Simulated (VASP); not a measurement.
The system is MgTi2.

```
Ti Mg
1.0
     5.62681   -1.44149    0.00000
     5.62681    1.44149    0.00000
    -1.93157    0.00000    6.86683
Ti Mg
4 2
Direct
  0.28069 0.28069 0.05790
  0.67389 0.67389 0.32121
  0.32940 0.32940 0.67871
  0.99731 0.99731 0.00184
  0.94320 0.94320 0.38604
  0.60884 0.60884 0.72098
```

The cell comes from a database or a generator and needn't be the stable form of this composition.

- Program: VASP 6.6.1
- Task: single point
- Functional: PBE
- Potentials or basis: VASP PAW PBE potentials, release 64 (Ti_sv, Mg)
- Cutoff: 520 eV
- k mesh: 10 × 10 × 4
- Occupations: fermi-dirac, width 0.05 eV
- Spin: no spin polarisation

On this cell: pressure -0.2 GPa; largest force 0.059 eV/Å; band gap on the k mesh none (metal or under the smearing width).

The same run follows on a disturbed copy (atoms moved at random, drawn with an rms of 0.05 Å):

```xyz
6
Lattice="5.6268 -1.4415 0.0000 5.6268 1.4415 0.0000 -1.9316 0.0000 6.8668" Properties=species:S:1:pos:R:3 pbc="T T T"
Ti    3.0525   -0.0109    0.3926
Ti    6.9523   -0.0427    2.2003
Ti    2.3858    0.0553    4.6858
Ti   11.2021    0.0001   -0.0026
Mg    9.8354   -0.0481    2.6493
Mg    5.4616    0.0033    4.9294
```

Q: What changes?

A: The energy (extrapolated to zero smearing) moves by +2.4 meV/atom; pressure -0.1 GPa; largest force 0.205 eV/Å; band gap on the k mesh none (metal or under the smearing width).

Forces on the atoms (eV/Å):
```
Ti  -0.088 -0.100 -0.050
Ti   0.009  0.141 -0.072
Ti   0.027 -0.198 -0.048
Ti   0.069  0.028  0.091
Mg   0.090  0.122 -0.004
Mg  -0.107  0.006  0.083
```

Stress tensor (GPa, compression positive):
```
-0.39 -0.13  0.39
-0.13  0.35  0.15
 0.39  0.15 -0.22
```

Of two timed runs behind this (PBE single point; inputs of 6 atoms), the shorter took 8.8 min of wall time and the longer 14 min, on one MPI rank of Intel Xeon Platinum 8559C (Emerald Rapids). Launch command: `mpirun -np 1 vasp_std > vasp.out`. The hosts were shared with other jobs.
